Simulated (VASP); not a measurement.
# Settings for Mo: projections on local functions

Mo, Im-3m (no. 229), 1 atom in the cell. PBE, projections on local functions; PAW potentials Mo_sv (PBE set). VASP 6.6.1.

Wanted: filling of the local functions (per spin) within 0.005.

POSCAR:
```
Mo
1.0
   -1.5838089719      1.5838089719      1.5838089719
    1.5838089719     -1.5838089719      1.5838089719
    1.5838089719      1.5838089719     -1.5838089719
Mo
1
Direct
    0.0000000000      0.0000000000      0.0000000000
```

The series start from Cutoff ENCUT (eV): 500; k mesh: 8 × 8 × 8. Each series keeps the choices made before it, and each single choice may use up half of a tolerance. Times cover all steps of a run.

## Cutoff ENCUT (eV)

| Cutoff ENCUT (eV) | Filling of the local functions (per spin), largest deviation | Time (s) |
|---|---|---|
| 300 | 0.0217 | 4.6 |
| 400 | 0.0103 | 5.1 |
| 500 | 0.0043 | 5.7 |
| 700 (reference) | 0.0000 | 7.8 |

Chosen: 700; the next looser run is off by more than half of the tolerance, so convergence isn't shown beyond this value.

## k mesh

| k mesh | Filling of the local functions (per spin), largest deviation | Time (s) |
|---|---|---|
| 5 × 5 × 5 | 0.0125 | 4.6 |
| 8 × 8 × 8 (reference) | 0.0000 | 7.8 |

Chosen: 8 × 8 × 8; the next looser run is off by more than half of the tolerance, so convergence isn't shown beyond this value.

The chosen settings are those of the reference run.

## The input

INCAR.step1:
```
PREC = Accurate
ENCUT = 700
EDIFF = 1E-6
ISMEAR = 0
SIGMA = 0.05
LASPH = T
LREAL = F
ALGO = Normal
NELM = 120
LWAVE = T
LCHARG = F
NBANDS = 17
KPAR = 2
GGA = PE
LMAXMIX = 4
```

INCAR.step2:
```
PREC = Accurate
ENCUT = 700
EDIFF = 1E-6
ISMEAR = 0
SIGMA = 0.05
LASPH = T
LREAL = F
ALGO = None
NELM = 1
LCHARG = F
NBANDS = 17
GGA = PE
LMAXMIX = 4
ISTART = 1
LWAVE = F
LOCPROJ = "1 : s : Pr
1 : p : Pr
1 : d : Pr"
```

INCAR.step3:
```
PREC = Accurate
ENCUT = 700
EDIFF = 1E-6
ISMEAR = 0
SIGMA = 0.05
LASPH = T
LREAL = F
ALGO = None
NELM = 1
LCHARG = F
NBANDS = 17
GGA = PE
LMAXMIX = 4
ISTART = 1
LWAVE = F
LOCPROJ = "1 : s : Hy 1 2.0
1 : p : Hy 1 2.0
1 : d : Hy 1 2.0"
```

KPOINTS:
```
Automatic mesh
0
Gamma
  8 8 8
  0 0 0
```

Commands (each step's output is kept before the next begins):
```
cat potpaw_PBE.64/Mo_sv/POTCAR > POTCAR
cp INCAR.step1 INCAR
mpirun -np 2 vasp_std > vasp.out
cp INCAR.step2 INCAR
mpirun -np 1 vasp_std > vasp.out
cp INCAR.step3 INCAR
mpirun -np 1 vasp_std > vasp.out
```

Limits: the functions overlap and don't span all filled states, so the fillings needn't add up to the electrons.

The chosen input took VASP 6.6.1 7.8 s on 2 cores (Intel Xeon 6975P-C (Granite Rapids)), a shared host.

## An input that fails: hybrid orbitals asked of PAW projectors

VASP's message: LPRJ_READER ERROR: function: 1 is not a simple spherical harmonic L= -3.

Changes against the starting input:
```
(step 2)
- LOCPROJ = "1 : s : Pr
1 : p : Pr
1 : d : Pr"
+ LOCPROJ = 1 : sp3 : Pr
```
